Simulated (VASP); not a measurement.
# Sc4Hg11 (a cell with a defect) in VASP: a series of runs

The runs below take Sc4Hg11 (a cell with a defect) through single point, with PBE.

All numbers are computed with VASP 6.6.1; they aren't measurements. Logs are shortened: lines on timing, memory, paths and dates and some standing lists are left out, and cuts for length are marked.

## (1) The crystal as given

The cell holds a defect, 15 atoms: a = 6.325 Å, b = 6.325 Å, c = 9.458 Å, α = 90.00°, β = 90.00°, γ = 120.00°.

## (2) Single point, PBE

Input file INCAR:

```
SYSTEM = Sc4Hg11
  PREC = Accurate
  ENCUT = 520
  EDIFF = 1E-7
  ISMEAR = 0
  SIGMA = 0.1
  LREAL = Auto
  LASPH = .True.
  NELM = 100
  ALGO = Fast
  ISIF = 2
  LWAVE = .False.
  LCHARG = .False.
  GGA = PE
  NBANDS = 101
```

Input file KPOINTS:

```
regular mesh
0
Gamma
  3 3 2
  0 0 0
```

Input file POSCAR:

```
Sc4Hg11
1.0
    6.3245860000      0.0000000000      0.0000000000
   -3.1622930000      5.4772560000      0.0000000000
    0.0000000000      0.0000000000      9.4575840000
Hg Sc
11 4
Direct
    1.1653568971      1.0288398059      0.1247604039
    0.1743101690      0.8099150377      0.3831779871
    0.1687567259      0.3313217421      0.3682304064
    0.7982174374      0.2066794030      0.1247597695
    0.6834665908      0.8317980755      0.3574754398
    0.8288777276      0.6610989152      0.6247573376
    0.1742936597      0.8099022576      0.8663443010
    0.3375123798      0.1653702146      0.6247611441
    0.1687705127      0.3313233853      0.8812921989
    0.8260998147      0.1683731781      0.6247600867
    0.6834666856      0.8318077519      0.8920406099
    0.3314678734      0.6647777646      0.1247605097
    0.6500052304      0.3433065754      0.3671443997
    0.3528222649      0.6566633000      0.6247611441
    0.6500111850      0.3433093140      0.8823738705
```

Potentials or basis: VASP PAW PBE potentials, release 64 (Hg, Sc_sv).

Launch:

```sh
$ cat potpaw_PBE.64/Hg/POTCAR potpaw_PBE.64/Sc_sv/POTCAR > POTCAR
$ mpirun -np 1 vasp_std > vasp.out
```

OUTCAR:

```text
SYSTEM = Sc4Hg11
   PREC = Accurate
   ENCUT = 520
   EDIFF = 1E-7
   ISMEAR = 0
   LREAL = Auto
   LASPH = .True.
   NELM = 100
   ISIF = 2
   GGA = PE

 ion  position               nearest neighbor table
   1  0.165  0.029  0.125-   2 2.82   7 2.82  12 2.97   9 2.99   3 2.99   4 3.04   5 3.45  11 3.45
                            13 3.54  15 3.54   4 3.58  12 3.61
   2  0.174  0.810  0.383-   1 2.82  14 2.92  12 2.95   6 2.97   8 3.00   3 3.01  13 3.15   5 3.16
                             5 3.19  13 3.21   3 3.32
   3  0.169  0.331  0.368-  12 2.94   1 2.99  13 3.01   2 3.01  14 3.01   8 3.04  10 3.07   4 3.09
                             5 3.12   5 3.21   2 3.32  13 3.32
   4  0.798  0.207  0.125-  15 2.77  13 2.77   1 3.04  11 3.04   5 3.04   3 3.09   9 3.09  12 3.16
                            12 3.22   1 3.58
   5  0.683  0.832  0.357-  12 2.93  13 2.99   4 3.04   6 3.06  14 3.11   3 3.12  10 3.13   2 3.16
                             2 3.19   3 3.21  13 3.35   1 3.45
   6  0.829  0.661  0.625-   7 2.97   2 2.97  14 3.00  13 3.00  15 3.00   5 3.06  11 3.07  10 3.11
                             8 3.12   8 3.20  10 3.22  14 3.33
   7  0.174  0.810  0.866-   1 2.82  14 2.92  12 2.95   6 2.97   8 3.00   9 3.01  15 3.15  11 3.16
                            11 3.19  15 3.21   9 3.32
   8  0.338  0.165  0.625-  15 2.98  13 2.98   2 3.00   7 3.00   9 3.04   3 3.04  14 3.06  10 3.08
                             6 3.12   6 3.20  10 3.24  14 3.27
   9  0.169  0.331  0.881-  12 2.94   1 2.99  15 3.01   7 3.01  14 3.01   8 3.04  10 3.07   4 3.09
                            11 3.12  11 3.21   7 3.32  15 3.32
  10  0.826  0.168  0.625-   3 3.07   9 3.07   8 3.08  15 3.10  13 3.10   6 3.11  14 3.12  11 3.13
                             5 3.13  14 3.22   6 3.22   8 3.24
  11  0.683  0.832  0.892-  12 2.93  15 2.99   4 3.04   6 3.07  14 3.11   9 3.12  10 3.13   7 3.16
                             7 3.19   9 3.21  15 3.35   1 3.45
  12  0.331  0.665  0.125-   5 2.93  11 2.93   9 2.94   3 2.94   2 2.95   7 2.95   1 2.97   4 3.16
                             4 3.22   1 3.61
  13  0.650  0.343  0.367-   4 2.77   8 2.98   5 2.99   6 3.00   3 3.01  10 3.10   2 3.15   2 3.21
                             3 3.32   5 3.35   1 3.54
  14  0.353  0.657  0.625-   2 2.92   7 2.92   6 3.00   9 3.01   3 3.01   8 3.06  11 3.11   5 3.11
                            10 3.12  10 3.22   8 3.27   6 3.33
  15  0.650  0.343  0.882-   4 2.77   8 2.98  11 2.99   6 3.00   9 3.01  10 3.10   7 3.15   7 3.21
                             9 3.32  11 3.35   1 3.54

  LATTYP: Found a hexagonal cell.
 ALAT       =     6.3245860000
 C/A-ratio  =     1.4953680763

  Lattice vectors:

 A1 = (   6.3245860000,   0.0000000000,   0.0000000000)
 A2 = (  -3.1622930000,   5.4772560000,   0.0000000000)
 A3 = (   0.0000000000,   0.0000000000,   9.4575840000)

Analysis of symmetry for initial positions (statically):
=====================================================================
 Subroutine PRICEL returns:
 Original cell was already a primitive cell.

 Routine SETGRP: Setting up the symmetry group for a
 hexagonal supercell.

 Subroutine GETGRP returns: Found  1 space group operations
 (whereof  1 operations were pure point group operations)
 out of a pool of 24 trial point group operations.

The static configuration has the point symmetry C_1 .

Analysis of symmetry for dynamics (positions and initial velocities):
=====================================================================
 Subroutine PRICEL returns:
 Original cell was already a primitive cell.

 Routine SETGRP: Setting up the symmetry group for a
 hexagonal supercell.

 Subroutine GETGRP returns: Found  1 space group operations
 (whereof  1 operations were pure point group operations)
 out of a pool of 24 trial point group operations.

The dynamic configuration has the point symmetry C_1 .

 Subroutine INISYM returns: Found  1 space group operations
 (whereof  1 operations are pure point group operations),
 and found     1 'primitive' translations

----------------------------------------------------------------------------------------

                                     Primitive cell

  volume of cell :     327.6237

  direct lattice vectors                    reciprocal lattice vectors
     6.324586000  0.000000000  0.000000000     0.158113116  0.091286586  0.000000000
    -3.162293000  5.477256000  0.000000000     0.000000000  0.182573172  0.000000000
     0.000000000  0.000000000  9.457584000     0.000000000  0.000000000  0.105735249

  length of vectors
     6.324586000  6.324589339  9.457584000     0.182573268  0.182573172  0.105735249

  position of ions in fractional coordinates (direct lattice)
     0.165356897  0.028839806  0.124760404
     0.174310169  0.809915038  0.383177987
     0.168756726  0.331321742  0.368230406
     0.798217437  0.206679403  0.124759770
     0.683466591  0.831798075  0.357475440
     0.828877728  0.661098915  0.624757338
     0.174293660  0.809902258  0.866344301
     0.337512380  0.165370215  0.624761144
     0.168770513  0.331323385  0.881292199
     0.826099815  0.168373178  0.624760087
     0.683466686  0.831807752  0.892040610
     0.331467873  0.664777765  0.124760510
     0.650005230  0.343306575  0.367144400
     0.352822265  0.656663300  0.624761144
     0.650011185  0.343309314  0.882373870

  ion indices of the primitive-cell ions
   primitive index   ion index
                 1           1
                 2           2
                 3           3
                 4           4
                 5           5
                 6           6
                 7           7
                 8           8
                 9           9
                10          10
                11          11
                12          12
                13          13
                14          14
                15          15

----------------------------------------------------------------------------------------

 KPOINTS: regular mesh

Automatic generation of k-mesh.
 Grid dimensions read from file:
 generate k-points for:    3    3    2

 Generating k-lattice:

  Cartesian coordinates                     Fractional coordinates (reciprocal lattice)
     0.052704372  0.030428862  0.000000000     0.333333333  0.000000000  0.000000000
     0.000000000  0.060857724  0.000000000     0.000000000  0.333333333  0.000000000
     0.000000000  0.000000000  0.052867625     0.000000000  0.000000000  0.500000000

  Length of vectors
     0.060857756  0.060857724  0.052867625

  Shift w.r.t. Gamma in fractional coordinates (k-lattice)
     0.000000000  0.000000000  0.000000000

 Subroutine IBZKPT returns following result:
 ===========================================

 Found     10 irreducible k-points:

 Following reciprocal coordinates:
            Coordinates               Weight
  0.000000  0.000000  0.000000      1.000000
  0.333333 -0.000000  0.000000      2.000000
  0.000000  0.333333  0.000000      2.000000
 -0.333333  0.333333  0.000000      2.000000
  0.333333  0.333333  0.000000      2.000000
  0.000000  0.000000  0.500000      1.000000
  0.333333 -0.000000  0.500000      2.000000
  0.000000  0.333333  0.500000      2.000000
 -0.333333  0.333333  0.500000      2.000000
  0.333333  0.333333  0.500000      2.000000
   k-points           NKPTS =     10   k-points in BZ     NKDIM =     10   number of bands    NBANDS=    101
   number of dos      NEDOS =    301   number of ions     NIONS =     15
   total plane-waves  NPLWV = 161280
   dimension x,y,z NGX =    48 NGY =   48 NGZ =   70
   dimension x,y,z NGXF=    96 NGYF=   96 NGZF=  140
   ions per type =              11   4
   NGX,Y,Z   is equivalent  to a cutoff of  12.62, 12.62, 12.30 a.u.
   NGXF,Y,Z  is equivalent  to a cutoff of  25.23, 25.23, 24.61 a.u.
 SYSTEM =  Sc4Hg11
   PREC   = accura    normal or accurate (medium, high low for compatibility)
   ISTART =      0    job   : 0-new  1-cont  2-samecut
   ICHARG =      2    charge: 1-file 2-atom 10-const
   ISPIN  =      1    spin polarized calculation?
   LNONCOLLINEAR =      F non collinear calculations
   LSORBIT =      F    spin-orbit coupling
   LASPH  =      T    aspherical Exc in radial PAW
   ENCUT  =  520.0 eV  38.22 Ry    6.18 a.u.  11.76 11.76 17.58*2*pi/ulx,y,z
   NELM   =    100;   NELMIN=  2; NELMDL= -5     # of ELM steps
   EDIFF  = 0.1E-06   stopping-criterion for ELM
   LREAL  =      T    real-space projection
   EDIFFG = 0.1E-05   stopping-criterion for IOM
   NSW    =      0    number of steps for IOM
   IBRION =     -1    ionic relax: 0-MD 1-quasi-New 2-CG
   NFREE  =      0    steps in history (QN), initial steepest desc. (CG)
   ISIF   =      2    stress and relaxation
   ISYM   =      2    0-nonsym 1-usesym 2-fastsym
   POTIM  = 0.5000    time-step for ionic-motion
   TEBEG  =    0.0;   TEEND  =   0.0 temperature during run
   PSTRESS=    0.0 pullay stress
   NELECT =     176.0000    total number of electrons
   NUPDOWN=      -1.0000    fix difference up-down
   EMIN   =  10.00;   EMAX   =-10.00  energy-range for DOS
   EFERMI =   0.00;   METHOD = LEGACY
   ISMEAR =     0;   SIGMA  =   0.10  broadening in eV -4-tet -1-fermi 0-gaus
   EFERMI_NEDOS =   21; number of points for ismear=-14 and -15
   IALGO  =     68    algorithm
   IMIX   =      4    mixing-type and parameters
     AMIX     =   0.40;   BMIX     =  1.00
     AMIX_MAG =   1.60;   BMIX_MAG =  1.00
  volume/ion in A,a.u.               =      21.84       147.39
  Fermi-wavevector in a.u.,A,eV,Ry     =   1.330824  2.514893 24.097174  1.771092
  Thomas-Fermi vector in A             =   2.459882
   LORBIT       =      0    0 simple, 1 ext, 2 COOP (PROOUT), +10 PAW based schemes
   GGA     = PE    functional components
   LHFCALC =     F    Hartree Fock is set to
   AEXX    =    0.0000 exact exchange contribution
   IVDW    =     0    specifies the selected vdW correction
   LEPSILON=     F    determine dielectric tensor
   LRPA    =     F    only Hartree local field effects (RPA)
 non-spin polarized calculation
 RMM-DIIS sequential band-by-band and
 Gauss-broadening in eV      SIGMA  =   0.10
  energy-cutoff  :      520.00
  volume of cell :      327.62
 maximum number of plane-waves:      8856
   NGX = 23   NGY = 23   NGZ = 35

 number of electron     176.0000002 magnetization

 Free energy of the ion-electron system (eV)
  ---------------------------------------------------
  ext. energy  EPLUGINS =         0.00000000
  ---------------------------------------------------
  free energy    TOTEN  =       -29.35576351 eV

  energy without entropy =      -29.29143152  energy(sigma->0) =      -29.32359751

 E-fermi :   4.0167     XC(G=0): -11.0174

 val. band max:        4.0139903473   @ k =  -0.3333   0.3333   0.5000
 cond. band min:       4.0258268854   @ k =   0.0000   0.0000   0.5000
 fundamental gap:      0.0118365380
 Fermi energy:         4.0167364112

 k-point     1 :       0.0000    0.0000    0.0000
  band No.  band energies     occupation
      1     -46.2231      2.00000
      2     -46.2229      2.00000
      3     -46.2081      2.00000
      4     -46.1969      2.00000
      5     -24.9186      2.00000
      6     -24.9150      2.00000
[... 1019 lines left out ...]
     99       5.7000      0.00000
    100       5.9046      0.00000
 [bands above 100 left out]

------------------------ aborting loop because EDIFF is reached ----------------------------------------

  FORCE on cell =-STRESS in cart. coord.  units (eV):
  Direction    XX          YY          ZZ          XY          YZ          ZX
  --------------------------------------------------------------------------------------
  -------------------------------------------------------------------------------------
  Total        8.4955354      7.0327240     11.1835753     -0.9679322      0.0035332     -0.0035463
  in kB       41.5456909     34.3921090     54.6910044     -4.7334760      0.0172784     -0.0173426
  external PRESSURE =      43.5429348 kB  Pullay stress =       0.0000000 kB

 VOLUME and BASIS-vectors are now :
 -----------------------------------------------------------------------------
  energy-cutoff  :      520.00
  volume of cell :      327.62
      direct lattice vectors                 reciprocal lattice vectors
     6.324586000  0.000000000  0.000000000     0.158113116  0.091286586  0.000000000
    -3.162293000  5.477256000  0.000000000     0.000000000  0.182573172  0.000000000
     0.000000000  0.000000000  9.457584000     0.000000000  0.000000000  0.105735249

 POSITION                                       TOTAL-FORCE (eV/Angst)
 -----------------------------------------------------------------------------------
      0.95461      0.15796      1.17993         0.300896      0.428708      0.000839
     -1.45875      4.43611      3.62394        -0.051790     -0.060744     -0.009248
      0.01958      1.81473      3.48257        -0.042614      0.009029      0.078332
      4.39481      1.13204      1.17993         0.016983     -0.024513      0.000285
      1.69225      4.55597      3.38085         0.012812     -0.032833     -0.034842
      3.15172      3.62101      5.90869        -0.023328     -0.023864      0.000043
     -1.45881      4.43604      8.19352        -0.051405     -0.062006      0.009158
      1.61168      0.90578      5.90873        -0.015869     -0.046071     -0.000056
      0.01966      1.81474      8.33489        -0.043401      0.009004     -0.079858
      4.69229      0.92222      5.90872        -0.054589     -0.028762      0.000385
      1.69222      4.55602      8.43655         0.015617     -0.031494      0.035213
     -0.00582      3.64116      1.17993        -0.009480     -0.053285     -0.000064
      3.02538      1.88038      3.47230        -0.018473     -0.043171     -0.001269
      0.15489      3.59671      5.90873        -0.016425      0.003191      0.000057
      3.02541      1.88039      8.34512        -0.018935     -0.043188      0.001025
 -----------------------------------------------------------------------------------
    total drift:                               -0.002382     -0.005104      0.000213

  FREE ENERGIE OF THE ION-ELECTRON SYSTEM (eV)
  ---------------------------------------------------
  free  energy   TOTEN  =       -29.3557635088 eV

  energy  without entropy=      -29.2914315171  energy(sigma->0) =      -29.32359751
```

It took 12 min on 1 thread of Intel Xeon Platinum 8259CL at 2.50GHz (Skylake/Cascade Lake), shared host; peak memory 0.52 GiB.

Results:

- Free energy: -29.3558 eV
- Pressure: 4.4 GPa
- Largest force: 0.524 eV/Å
- Band gap on the k mesh: none (metal or under the smearing width)

Forces in eV/Å, atoms in the order of the input:
```
Hg   0.301  0.429  0.001
Hg  -0.052 -0.061 -0.009
Hg  -0.043  0.009  0.078
Hg   0.017 -0.025  0.000
Hg   0.013 -0.033 -0.035
Hg  -0.023 -0.024  0.000
Hg  -0.051 -0.062  0.009
Hg  -0.016 -0.046  0.000
Hg  -0.043  0.009 -0.080
Hg  -0.055 -0.029  0.000
Hg   0.016 -0.031  0.035
Sc  -0.009 -0.053  0.000
Sc  -0.018 -0.043 -0.001
Sc  -0.016  0.003  0.000
Sc  -0.019 -0.043  0.001
```

Caveat: the k mesh is coarse (spacing up to 0.38 Å⁻¹), so the values aren't converged.

## (3) Single point, PBE

Input file INCAR:

```
  ALGO = Fast
  EDIFF = 1E-6
  ENCUT = 520
  GGA = PE
  ISIF = 2
  ISMEAR = 0
  LASPH = T
  LCHARG = F
  LREAL = Auto
  LWAVE = F
  NBANDS = 101
  NELM = 100
  PREC = Accurate
  SIGMA = 0.1
```

Input file KPOINTS:

```
k-points
0
Gamma
  3 3 2
```

Input file POSCAR:

```
Sc4Hg11
1.0
    6.3245860000      0.0000000000      0.0000000000
   -3.1622930000      5.4772560000      0.0000000000
    0.0000000000      0.0000000000      9.4575840000
Hg Sc
11 4
Direct
    1.0635273144      0.9372970699      0.1247597695
    0.1864030825      0.8143977568      0.3857793914
    0.1690098405      0.3228642225      0.3612887816
    0.7914034050      0.2095049054      0.1247596638
    0.6780507095      0.8317916855      0.3613312871
    0.8324218784      0.6621428686      0.6247572319
    0.1863869855      0.8143816904      0.8637425795
    0.3385048098      0.1683388543      0.6247617785
    0.1690226297      0.3228651354      0.8882351983
    0.8291541983      0.1716722753      0.6247599810
    0.6780540757      0.8318006316      0.8881862429
    0.3319598282      0.6691158858      0.1247605097
    0.6529649579      0.3476556509      0.3680726494
    0.3509235024      0.6499495368      0.6247611441
    0.6529683028      0.3476560161      0.8814457265
```

Potentials or basis: VASP PAW PBE potentials, release 64 (Hg, Sc_sv).

Launch:

```sh
$ cat potpaw_PBE.64/Hg/POTCAR potpaw_PBE.64/Sc_sv/POTCAR > POTCAR
$ mpirun -np 1 vasp_std > vasp.out
```

It took 11 min on 1 thread of Intel Xeon Platinum 8488C (Sapphire Rapids), shared host; peak memory 0.5 GiB.

Results (log left out):

```yaml
Free_energy: -29.1642 eV
Pressure: 4.6 GPa
Largest_force: 0.037 eV/Å
Band_gap_on_the_k_mesh: none (metal or under the smearing width)
```

Forces on the atoms (eV/Å):
```
Hg  -0.005  0.003 -0.002
Hg   0.005 -0.002  0.026
Hg   0.012  0.008  0.014
Hg  -0.032  0.018 -0.002
Hg  -0.001 -0.014  0.014
Hg   0.004  0.011  0.000
Hg   0.008 -0.004 -0.025
Hg  -0.007 -0.008  0.000
Hg   0.011  0.007 -0.014
Hg  -0.029  0.016  0.000
Hg  -0.002 -0.014 -0.013
Sc   0.009 -0.006  0.001
Sc   0.006 -0.003  0.007
Sc   0.015 -0.009  0.000
Sc   0.006 -0.003 -0.007
```

Stress tensor (GPa, compression positive):
```
 4.49 -0.76  0.00
-0.76  3.61  0.00
 0.00  0.00  5.78
```

Levels at points of the mesh, in eV from the Fermi level:
```tsv
k point	band 86	band 87	band 88	band 89	band 90	band 91
(0.00, 0.00, 0.00)	-1.02	-0.89	-0.82	-0.72	-0.27	0.28
(0.00, 0.00, 0.50)	-1.35	-0.87	-0.16	0.03	0.14	0.19
```

Caveat: the k mesh is coarse (spacing up to 0.38 Å⁻¹), so the values aren't converged.
